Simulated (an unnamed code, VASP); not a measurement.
**Two plane-wave programs on Si18PN23 (a cell with a defect)**

```
Si N P
1.0
     7.60440    0.00000    0.00000
    -3.80220    6.58560    0.00000
     0.00000    0.00000    8.71890
Si N P
18 23 1
Direct
  0.76848 0.17456 0.08333
  0.76848 0.17456 0.41667
  0.76848 0.17456 0.75000
  0.59392 0.76848 0.25000
  0.59392 0.76848 0.58333
  0.59392 0.76848 0.91667
  0.82544 0.59392 0.08333
  0.82544 0.59392 0.41667
  0.82544 0.59392 0.75000
  0.23152 0.82544 0.25000
  0.23152 0.82544 0.58333
  0.23152 0.82544 0.91667
  0.40608 0.23152 0.08333
  0.40608 0.23152 0.41667
  0.40608 0.23152 0.75000
  0.17456 0.40608 0.25000
  0.17456 0.40608 0.58333
  0.17456 0.40608 0.91667
  0.03050 0.33024 0.08333
  0.03050 0.33024 0.41667
  0.03050 0.33024 0.75000
  0.70026 0.03050 0.25000
  0.70026 0.03050 0.58333
  0.70026 0.03050 0.91667
  0.66976 0.70026 0.08333
  0.66976 0.70026 0.41667
  0.66976 0.70026 0.75000
  0.96950 0.66976 0.25000
  0.96950 0.66976 0.58333
  0.96950 0.66976 0.91667
  0.29974 0.96950 0.08333
  0.29974 0.96950 0.41667
  0.29974 0.96950 0.75000
  0.33024 0.29974 0.25000
  0.33024 0.29974 0.58333
  0.33024 0.29974 0.91667
  0.66667 0.33333 0.41667
  0.66667 0.33333 0.75000
  0.33333 0.66667 0.25000
  0.33333 0.66667 0.58333
  0.33333 0.66667 0.91667
  0.66667 0.33333 0.08333
```

Alike in both runs: task electric field gradients; functional PBE; k mesh 3 × 3 × 2; occupations fermi-dirac, width 0.01 eV; no spin polarisation.

|  | VASP | unnamed code |
| --- | --- | --- |
| version | VASP 6.6.1 | unnamed code |
| potentials or method | VASP PAW PBE potentials, release 64 (Si, N, P) | plane-wave PAW, scalar-relativistic |
| plane-wave cutoff (eV) | 520 | 420 |
| valence electrons in the cell | 192 | 192 |

The unnamed code gave:

```
gap on the k mesh at the Fermi level (eV)                      : 3.67
pressure (GPa)                                                 : 18.6
largest component of the traceless stress (GPa)                : 11.18
rms of the force components (eV/Å)                             : 2.613
Vzz of the field gradient on the site that differs most (V/Å²) : 15.8
```

**Question.** What did VASP give for the same quantities?

**Answer.** gap on the k mesh at the Fermi level (eV): 3.67; pressure (GPa): 18.2; largest component of the traceless stress (GPa): 11.13; rms of the force components (eV/Å): 2.588; Vzz of the field gradient on the site that differs most (V/Å²): 36.5.

With one functional, cell and mesh, what is left measures potentials, basis and numerics.

Caveats: so large a pressure means that the cell lies far from this level's equilibrium, or that cutoff or potentials fall short (VASP).

Cost of the runs:

- unnamed code: 33 s of wall time on 1 thread of an Intel Xeon 6975P-C (Granite Rapids), started by `dft run input.yaml --threads 1 --pin off --max-ram 3072MiB --backend cpu --events-out ev --progress --plain --runs-dir out`.

Each time is that of a single run on a host shared with other jobs, which can slow it. A time includes anything else that the run computed. The unnamed code was a development build. These times show the scale of the cost.
